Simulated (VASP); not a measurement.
# Mo18PS35 (a cell with a defect) in VASP: a series of runs

Runs on Mo18PS35 (a cell with a defect). Level: PBE. Tasks: single point.

All numbers are computed with VASP 6.6.1; they aren't measurements. Logs are shortened: lines on timing, memory, paths and dates and some standing lists are left out, and cuts for length are marked.

## (1) The cell of the first run

The cell holds a defect, 54 atoms: a = 9.367 Å, b = 9.367 Å, c = 12.083 Å, α = 90.00°, β = 90.00°, γ = 120.00°.

## (2) Single point, PBE

The input, INCAR:

```
PREC = Accurate
ENCUT = 400
EDIFF = 1E-6
ISMEAR = 0
SIGMA = 0.01
LREAL = Auto
LASPH = True
NELM = 120
ALGO = Normal
ISIF = 2
LWAVE = False
LCHARG = False
GGA = PE
NELECT = 468.0
NBANDS = 266
GGA_COMPAT = False
```

The input, KPOINTS:

```
Automatic mesh
0
Gamma
  1 1 1
  0.25 0.25 0.25
```

The input, POSCAR:

```
Mo18PS35
1.0
    9.3669867963      0.0000000847      0.0000000000
   -4.6834934715      8.1120484801      0.0000000000
    0.0000000000      0.0000000000     12.0827026882
Mo S P
18 35 1
Direct
    0.2222222211      0.1111111089      0.2500000000
    0.1111111111      0.2222222189      0.7500000000
    0.2222222178      0.4444444422      0.2500000000
    0.1111111111      0.5555555589      0.7500000000
    0.2222222211      0.7777777789      0.2500000000
    0.1111111111      0.8888888889      0.7500000000
    0.5555555578      0.1111111122      0.2500000000
    0.4444444411      0.2222222189      0.7500000000
    0.5555555578      0.4444444422      0.2500000000
    0.4444444444      0.5555555556      0.7500000000
    0.5555555578      0.7777777822      0.2500000000
    0.4444444411      0.8888888889      0.7500000000
    0.8888888878      0.1111111122      0.2500000000
    0.7777777778      0.2222222222      0.7500000000
    0.8888888878      0.4444444422      0.2500000000
    0.7777777811      0.5555555589      0.7500000000
    0.8888888911      0.7777777789      0.2500000000
    0.7777777811      0.8888888889      0.7500000000
    0.2222222211      0.1111111089      0.6213714200
    0.1111111111      0.2222222189      0.3786285800
    0.2222222211      0.1111111089      0.8786285800
    0.1111111111      0.2222222189      0.1213714200
    0.2222222178      0.4444444422      0.6213714200
    0.1111111111      0.5555555589      0.3786285800
    0.2222222178      0.4444444422      0.8786285800
    0.1111111111      0.5555555589      0.1213714200
    0.2222222211      0.7777777789      0.6213714200
    0.1111111111      0.8888888889      0.3786285800
    0.2222222211      0.7777777789      0.8786285800
    0.1111111111      0.8888888889      0.1213714200
    0.5555555578      0.1111111122      0.6213714200
    0.4444444411      0.2222222189      0.3786285800
    0.5555555578      0.1111111122      0.8786285800
    0.4444444411      0.2222222189      0.1213714200
    0.5555555578      0.4444444422      0.6213714200
    0.5555555578      0.4444444422      0.8786285800
    0.4444444444      0.5555555556      0.1213714200
    0.5555555578      0.7777777822      0.6213714200
    0.4444444411      0.8888888889      0.3786285800
    0.5555555578      0.7777777822      0.8786285800
    0.4444444411      0.8888888889      0.1213714200
    0.8888888878      0.1111111122      0.6213714200
    0.7777777778      0.2222222222      0.3786285800
    0.8888888878      0.1111111122      0.8786285800
    0.7777777778      0.2222222222      0.1213714200
    0.8888888878      0.4444444422      0.6213714200
    0.7777777811      0.5555555589      0.3786285800
    0.8888888878      0.4444444422      0.8786285800
    0.7777777811      0.5555555589      0.1213714200
    0.8888888911      0.7777777789      0.6213714200
    0.7777777811      0.8888888889      0.3786285800
    0.8888888911      0.7777777789      0.8786285800
    0.7777777811      0.8888888889      0.1213714200
    0.4444444444      0.5555555556      0.3786285800
```

Potentials or basis: VASP PAW PBE potentials, release 64 (Mo_sv, S, P).

Run with:

```sh
$ cat potpaw_PBE.64/Mo_sv/POTCAR potpaw_PBE.64/S/POTCAR potpaw_PBE.64/P/POTCAR > POTCAR
$ mpirun -np 1 vasp_std > vasp.out
```

OUTCAR:

```text
PREC = Accurate
   ENCUT = 400
   EDIFF = 1E-6
   ISMEAR = 0
   LREAL = Auto
   LASPH = True
   NELM = 120
   ISIF = 2
   GGA = PE
   NELECT = 468.0

 ion  position               nearest neighbor table
   1  0.222  0.111  0.250-  28 2.38  30 2.38  20 2.38  22 2.38  32 2.38  34 2.38   5 3.12  17 3.12
                             3 3.12  13 3.12   9 3.12   7 3.12
   2  0.111  0.222  0.750-  19 2.38  21 2.38  23 2.38  25 2.38  42 2.38  44 2.38   6 3.12  18 3.12
                             8 3.12  14 3.12  10 3.12   4 3.12
   3  0.222  0.444  0.250-  20 2.38  22 2.38  24 2.38  26 2.38  37 2.38  54 2.38  13 3.12  15 3.12
                             1 3.12   5 3.12  11 3.12   9 3.12
   4  0.111  0.556  0.750-  27 2.38  29 2.38  46 2.38  48 2.38  23 2.38  25 2.38   6 3.12  12 3.12
                            16 3.12  10 3.12  14 3.12   2 3.12
   5  0.222  0.778  0.250-  24 2.38  26 2.38  28 2.38  30 2.38  39 2.38  41 2.38   1 3.12  17 3.12
                             7 3.12  15 3.12   3 3.12  11 3.12
   6  0.111  0.889  0.750-  19 2.38  21 2.38  27 2.38  29 2.38  50 2.38  52 2.38   2 3.12   4 3.12
                             8 3.12  16 3.12  12 3.12  18 3.12
   7  0.556  0.111  0.250-  43 2.38  45 2.38  39 2.38  41 2.38  32 2.38  34 2.38   9 3.12  11 3.12
                            15 3.12  13 3.12   5 3.12   1 3.12
   8  0.444  0.222  0.750-  19 2.38  21 2.38  35 2.38  36 2.38  31 2.38  33 2.38  12 3.12   6 3.12
                             2 3.12  10 3.12  14 3.12  16 3.12
   9  0.556  0.444  0.250-  32 2.38  34 2.38  47 2.38  49 2.38  37 2.38  54 2.38   7 3.12  15 3.12
                             1 3.12  17 3.12  11 3.12   3 3.12
  10  0.444  0.556  0.750-  38 2.38  40 2.38  23 2.38  25 2.38  35 2.38  36 2.38  12 3.12   4 3.12
                            18 3.12   2 3.12   8 3.12  16 3.12
  11  0.556  0.778  0.250-  51 2.38  53 2.38  39 2.38  41 2.38  37 2.38  54 2.38   7 3.12  13 3.12
                            17 3.12   5 3.12   9 3.12   3 3.12
[... 48 lines left out ...]
  53  0.778  0.889  0.121-  17 2.38  13 2.38  11 2.38
  54  0.444  0.556  0.379-  11 2.38   3 2.38   9 2.38

  LATTYP: Found a hexagonal cell.
 ALAT       =     9.3669867963
 C/A-ratio  =     1.2899241721

  Lattice vectors:

 A1 = (   9.3669867963,   0.0000000847,   0.0000000000)
 A2 = (  -4.6834934715,   8.1120484801,   0.0000000000)
 A3 = (   0.0000000000,   0.0000000000,  12.0827026882)

Analysis of symmetry for initial positions (statically):
=====================================================================
 Subroutine PRICEL returns:
 Original cell was already a primitive cell.

 Routine SETGRP: Setting up the symmetry group for a
 hexagonal supercell.

 Subroutine GETGRP returns: Found  6 space group operations
 (whereof  2 operations were pure point group operations)
 out of a pool of 24 trial point group operations.

The static configuration has the point symmetry C_1h.
 The point group associated with its full space group is C_3v.

Analysis of symmetry for dynamics (positions and initial velocities):
=====================================================================
 Subroutine PRICEL returns:
 Original cell was already a primitive cell.

 Routine SETGRP: Setting up the symmetry group for a
 hexagonal supercell.

 Subroutine GETGRP returns: Found  6 space group operations
 (whereof  2 operations were pure point group operations)
 out of a pool of 24 trial point group operations.

The dynamic configuration has the point symmetry C_1h.
 The point group associated with its full space group is C_3v.

 Subroutine INISYM returns: Found  6 space group operations
 (whereof  2 operations are pure point group operations),
 and found     1 'primitive' translations

----------------------------------------------------------------------------------------

                                     Primitive cell

  volume of cell :     918.1096

  direct lattice vectors                    reciprocal lattice vectors
     9.366986796  0.000000085  0.000000000     0.106757917  0.061636713  0.000000000
    -4.683493472  8.112048480  0.000000000    -0.000000001  0.123273424  0.000000000
     0.000000000  0.000000000 12.082702688     0.000000000  0.000000000  0.082762940

  length of vectors
     9.366986796  9.366986796 12.082702688     0.123273424  0.123273424  0.082762940

  position of ions in fractional coordinates (direct lattice)
     0.222222221  0.111111109  0.250000000
     0.111111111  0.222222219  0.750000000
     0.222222218  0.444444442  0.250000000
     0.111111111  0.555555559  0.750000000
     0.222222221  0.777777779  0.250000000
     0.111111111  0.888888889  0.750000000
[... 46 lines left out ...]
     0.777777781  0.888888889  0.121371420
     0.444444444  0.555555556  0.378628580

  ion indices of the primitive-cell ions
   primitive index   ion index
                 1           1
                 2           2
                 3           3
                 4           4
                 5           5
                 6           6
[... 46 lines left out ...]
                53          53
                54          54

----------------------------------------------------------------------------------------

 KPOINTS: Automatic mesh

Automatic generation of k-mesh.
 Grid dimensions read from file:
 generate k-points for:    1    1    1

 Generating k-lattice:

  Cartesian coordinates                     Fractional coordinates (reciprocal lattice)
     0.106757917  0.061636713  0.000000000     1.000000000  0.000000000  0.000000000
    -0.000000001  0.123273424  0.000000000     0.000000000  1.000000000  0.000000000
     0.000000000  0.000000000  0.082762940     0.000000000  0.000000000  1.000000000

  Length of vectors
     0.123273424  0.123273424  0.082762940

  Shift w.r.t. Gamma in fractional coordinates (k-lattice)
     0.250000000  0.250000000  0.250000000

 Subroutine IBZKPT returns following result:
 ===========================================

 Found      1 irreducible k-points:

 Following reciprocal coordinates:
            Coordinates               Weight
  0.250000  0.250000  0.250000     12.000000
   k-points           NKPTS =      1   k-points in BZ     NKDIM =      1   number of bands    NBANDS=    266
   number of dos      NEDOS =    301   number of ions     NIONS =     54
   total plane-waves  NPLWV = 327680
   dimension x,y,z NGX =    64 NGY =   64 NGZ =   80
   dimension x,y,z NGXF=   128 NGYF=  128 NGZF=  160
   ions per type =              18  35   1
   NGX,Y,Z   is equivalent  to a cutoff of  11.36, 11.36, 11.01 a.u.
   NGXF,Y,Z  is equivalent  to a cutoff of  22.72, 22.72, 22.01 a.u.
 SYSTEM =  unknown system
   PREC   = accura    normal or accurate (medium, high low for compatibility)
   ISTART =      0    job   : 0-new  1-cont  2-samecut
   ICHARG =      2    charge: 1-file 2-atom 10-const
   ISPIN  =      1    spin polarized calculation?
   LNONCOLLINEAR =      F non collinear calculations
   LSORBIT =      F    spin-orbit coupling
   LASPH  =      T    aspherical Exc in radial PAW
   ENCUT  =  400.0 eV  29.40 Ry    5.42 a.u.  15.28 15.28 19.70*2*pi/ulx,y,z
   NELM   =    120;   NELMIN=  2; NELMDL= -5     # of ELM steps
   EDIFF  = 0.1E-05   stopping-criterion for ELM
   LREAL  =      T    real-space projection
   EDIFFG = 0.1E-04   stopping-criterion for IOM
   NSW    =      0    number of steps for IOM
   IBRION =     -1    ionic relax: 0-MD 1-quasi-New 2-CG
   NFREE  =      0    steps in history (QN), initial steepest desc. (CG)
   ISIF   =      2    stress and relaxation
   ISYM   =      2    0-nonsym 1-usesym 2-fastsym
   POTIM  = 0.5000    time-step for ionic-motion
   TEBEG  =    0.0;   TEEND  =   0.0 temperature during run
   PSTRESS=    0.0 pullay stress
   NELECT =     468.0000    total number of electrons
   NUPDOWN=      -1.0000    fix difference up-down
   EMIN   =  10.00;   EMAX   =-10.00  energy-range for DOS
   EFERMI =   0.00;   METHOD = LEGACY
   ISMEAR =     0;   SIGMA  =   0.01  broadening in eV -4-tet -1-fermi 0-gaus
   EFERMI_NEDOS =   21; number of points for ismear=-14 and -15
   IALGO  =     38    algorithm
   IMIX   =      4    mixing-type and parameters
     AMIX     =   0.40;   BMIX     =  1.00
     AMIX_MAG =   1.60;   BMIX_MAG =  1.00
  volume/ion in A,a.u.               =      17.00       114.74
  Fermi-wavevector in a.u.,A,eV,Ry     =   1.307752  2.471292 23.268878  1.710214
  Thomas-Fermi vector in A             =   2.438465
   LORBIT       =      0    0 simple, 1 ext, 2 COOP (PROOUT), +10 PAW based schemes
   GGA     = PE    functional components
   LHFCALC =     F    Hartree Fock is set to
   AEXX    =    0.0000 exact exchange contribution
   IVDW    =     0    specifies the selected vdW correction
   LEPSILON=     F    determine dielectric tensor
   LRPA    =     F    only Hartree local field effects (RPA)
 non-spin polarized calculation
 Gauss-broadening in eV      SIGMA  =   0.01
  energy-cutoff  :      400.00
  volume of cell :      918.11
 maximum number of plane-waves:     16670
 NGX is ok and might be reduce to    64
   NGX = 31   NGY = 31   NGZ = 39

 number of electron     468.0000010 magnetization

 Free energy of the ion-electron system (eV)
  ---------------------------------------------------
  ext. energy  EPLUGINS =         0.00000000
  ---------------------------------------------------
  free energy    TOTEN  =      -382.73333918 eV

  energy without entropy =     -382.73333918  energy(sigma->0) =     -382.73333918

 E-fermi :   7.8991     XC(G=0): -11.1043

 val. band max:        7.8413794742   @ k =   0.2500   0.2500   0.2500
 cond. band min:       9.1960399489   @ k =   0.2500   0.2500   0.2500
 fundamental gap:      1.3546604747
 Fermi energy:         7.8990954593

 k-point     1 :       0.2500    0.2500    0.2500
  band No.  band energies     occupation
      1     -53.5263      2.00000
      2     -53.5169      2.00000
      3     -53.5135      2.00000
      4     -53.4958      2.00000
      5     -53.4931      2.00000
      6     -53.4879      2.00000
[... 238 lines left out ...]
    245       9.8271      0.00000
    246       9.8343      0.00000
 [bands above 246 left out]

------------------------ aborting loop because EDIFF is reached ----------------------------------------

  FORCE on cell =-STRESS in cart. coord.  units (eV):
  Direction    XX          YY          ZZ          XY          YZ          ZX
  --------------------------------------------------------------------------------------
  -------------------------------------------------------------------------------------
  Total       57.7007910     57.7007910     62.1761016      0.0000000     -0.0000000      0.0000000
  in kB      100.6926597    100.6926597    108.5024473      0.0000000     -0.0000000      0.0000000
  external PRESSURE =     103.2959222 kB  Pullay stress =       0.0000000 kB

 VOLUME and BASIS-vectors are now :
 -----------------------------------------------------------------------------
  energy-cutoff  :      400.00
  volume of cell :      918.11
      direct lattice vectors                 reciprocal lattice vectors
     9.366986796  0.000000085  0.000000000     0.106757917  0.061636713  0.000000000
    -4.683493472  8.112048480  0.000000000    -0.000000001  0.123273424  0.000000000
     0.000000000  0.000000000 12.082702688     0.000000000  0.000000000  0.082762940

 POSITION                                       TOTAL-FORCE (eV/Angst)
 -----------------------------------------------------------------------------------
      1.56116      0.90134      3.02068         0.000000     -0.067368     -0.020429
     -0.00000      1.80268      9.06203        -0.003962      0.006556      0.028989
     -0.00000      3.60535      3.02068        -0.117727     -0.067970     -0.304612
     -1.56116      4.50669      9.06203         0.003696     -0.006709      0.028989
     -1.56116      6.30937      3.02068        -0.058342      0.033684     -0.020429
     -3.12233      7.21071      9.06203         0.000000      0.000000      0.027156
[... 46 lines left out ...]
      3.12233      7.21071      1.46649         0.101178      0.002278     -0.499983
      1.56116      4.50669      4.57486         0.000000      0.000000      1.478807
 -----------------------------------------------------------------------------------
    total drift:                               -0.000034      0.000020     -0.001372

  FREE ENERGIE OF THE ION-ELECTRON SYSTEM (eV)
  ---------------------------------------------------
  free  energy   TOTEN  =      -382.7333391834 eV

  energy  without entropy=     -382.7333391834  energy(sigma->0) =     -382.73333918
```

Wall time 17 min (1 thread of Intel Xeon 8259CL, shared host); peak memory 0.74 GiB.

What came out:

* Free energy: -382.7333 eV
* Largest force: 1.479 eV/Å

Forces on the atoms (eV/Å):
```
Mo   0.000 -0.067 -0.020
Mo  -0.004  0.007  0.029
Mo  -0.118 -0.068 -0.305
Mo   0.004 -0.007  0.029
Mo  -0.058  0.034 -0.020
Mo   0.000  0.000  0.027
Mo   0.001  0.000 -0.103
Mo   0.004  0.007  0.029
Mo   0.118 -0.068 -0.305
Mo   0.000  0.000 -0.004
Mo   0.000  0.136 -0.305
Mo   0.008  0.000  0.029
Mo  -0.001  0.000 -0.103
Mo   0.000  0.000  0.003
Mo   0.000 -0.001 -0.103
Mo  -0.004 -0.007  0.029
Mo   0.058  0.034 -0.020
Mo  -0.008  0.000  0.029
S    0.000 -0.005 -0.537
S    0.052  0.082  0.559
S    0.000  0.001  0.521
S    0.049 -0.089 -0.500
S    0.046  0.026 -0.602
S    0.097  0.003  0.559
S    0.002  0.001  0.529
S   -0.053  0.086 -0.500
S   -0.004  0.002 -0.537
S    0.000  0.000  0.441
S    0.001  0.000  0.521
S    0.000  0.000 -0.471
S    0.005  0.003 -0.532
S   -0.052  0.082  0.559
S   -0.006 -0.003  0.523
S   -0.049 -0.089 -0.500
S   -0.046  0.026 -0.602
S   -0.002  0.001  0.529
S    0.000  0.000 -0.462
S    0.000 -0.053 -0.602
S    0.046 -0.086  0.559
S    0.000 -0.002  0.529
S   -0.101  0.002 -0.500
S   -0.005  0.003 -0.532
S    0.000  0.000  0.458
S    0.006 -0.003  0.523
S    0.000  0.000 -0.424
S    0.000 -0.005 -0.532
S   -0.097  0.003  0.559
S    0.000  0.007  0.523
S    0.053  0.086 -0.500
S    0.004  0.002 -0.537
S   -0.046 -0.086  0.559
S   -0.001  0.000  0.521
S    0.101  0.002 -0.500
P    0.000  0.000  1.479
```

Caveat: the k points lie up to 0.77 Å⁻¹ apart; the cell carries a net charge on a neutralising background, which shifts energy and pressure; the cell is charged against a uniform background, so pressure and absolute levels hang on convention.

## (3) Single point, PBE

The input, INCAR:

```
SYSTEM = Mo18PS35
ALGO = Normal
EDIFF = 1E-6
ENCUT = 400
GGA = PE
GGA_COMPAT = .False.
ISIF = 2
ISMEAR = 0
LASPH = .True.
LCHARG = .False.
LREAL = Auto
LWAVE = .False.
NBANDS = 266
NELECT = 466.0
NELM = 120
PREC = Accurate
SIGMA = 0.01
```

KPOINTS is that of step 2.

POSCAR is that of step 2.

Potentials or basis: VASP PAW PBE potentials, release 64 (Mo_sv, S, P).

Run with:

```sh
$ cat potpaw_PBE.64/Mo_sv/POTCAR potpaw_PBE.64/S/POTCAR potpaw_PBE.64/P/POTCAR > POTCAR
$ mpirun -np 1 vasp_std > vasp.out
```

It took 17 min on 1 thread of Intel Xeon 8259CL, shared host; peak memory 0.74 GiB.

The run converged. Its results:

| Quantity | Value |
| --- | --- |
| Free energy | -398.1234 eV |
| Largest force | 0.525 eV/Å |

Forces in eV/Å, atoms in the order of the input:
```
Mo   0.000 -0.095  0.146
Mo  -0.006  0.001 -0.159
Mo  -0.148 -0.085  0.317
Mo  -0.003 -0.006 -0.159
Mo  -0.082  0.047  0.146
Mo   0.000  0.000 -0.129
Mo  -0.037 -0.022  0.081
Mo   0.006  0.001 -0.159
Mo   0.148 -0.085  0.317
Mo   0.000  0.000 -0.100
Mo   0.000  0.171  0.317
Mo   0.004  0.005 -0.159
Mo   0.037 -0.022  0.081
Mo   0.000  0.000 -0.125
Mo   0.000  0.043  0.081
Mo   0.003 -0.006 -0.159
Mo   0.082  0.047  0.146
Mo  -0.004  0.005 -0.159
S    0.000  0.017 -0.399
S    0.055 -0.035  0.365
S    0.000 -0.011  0.520
S    0.058 -0.110 -0.510
S    0.113  0.065 -0.462
S   -0.003  0.065  0.365
S   -0.006 -0.003  0.514
S   -0.066  0.105 -0.510
S    0.015 -0.008 -0.399
S    0.000  0.000  0.343
S   -0.010  0.006  0.520
S    0.000  0.000 -0.447
S    0.006  0.004 -0.403
S   -0.055 -0.035  0.365
S   -0.002 -0.001  0.517
S   -0.058 -0.110 -0.510
S   -0.113  0.065 -0.462
S    0.006 -0.003  0.514
S    0.000  0.000 -0.503
S    0.000 -0.130 -0.462
S   -0.057 -0.030  0.365
S    0.000  0.007  0.514
S   -0.124  0.005 -0.510
S   -0.006  0.004 -0.403
S    0.000  0.000  0.396
S    0.002 -0.001  0.517
S    0.000  0.000 -0.468
S    0.000 -0.007 -0.403
S    0.003  0.065  0.365
S    0.000  0.002  0.517
S    0.066  0.105 -0.510
S   -0.015 -0.008 -0.399
S    0.057 -0.030  0.365
S    0.010  0.006  0.520
S    0.124  0.005 -0.510
P    0.000  0.000  0.359
```

Levels at points of the mesh, in eV from the Fermi level:
```csv
k point,band 229,band 230,band 231,band 232,band 233,band 234,band 235,band 236,band 237,band 238
"(0.25, 0.25, 0.25)",-0.52,-0.43,-0.35,-0.30,-0.14,0.06,1.67,1.69,1.86,1.88
```

Caveat: the k points lie up to 0.77 Å⁻¹ apart; the cell carries a net charge on a neutralising background, which shifts energy and pressure; the cell is charged against a uniform background, so pressure and absolute levels hang on convention.
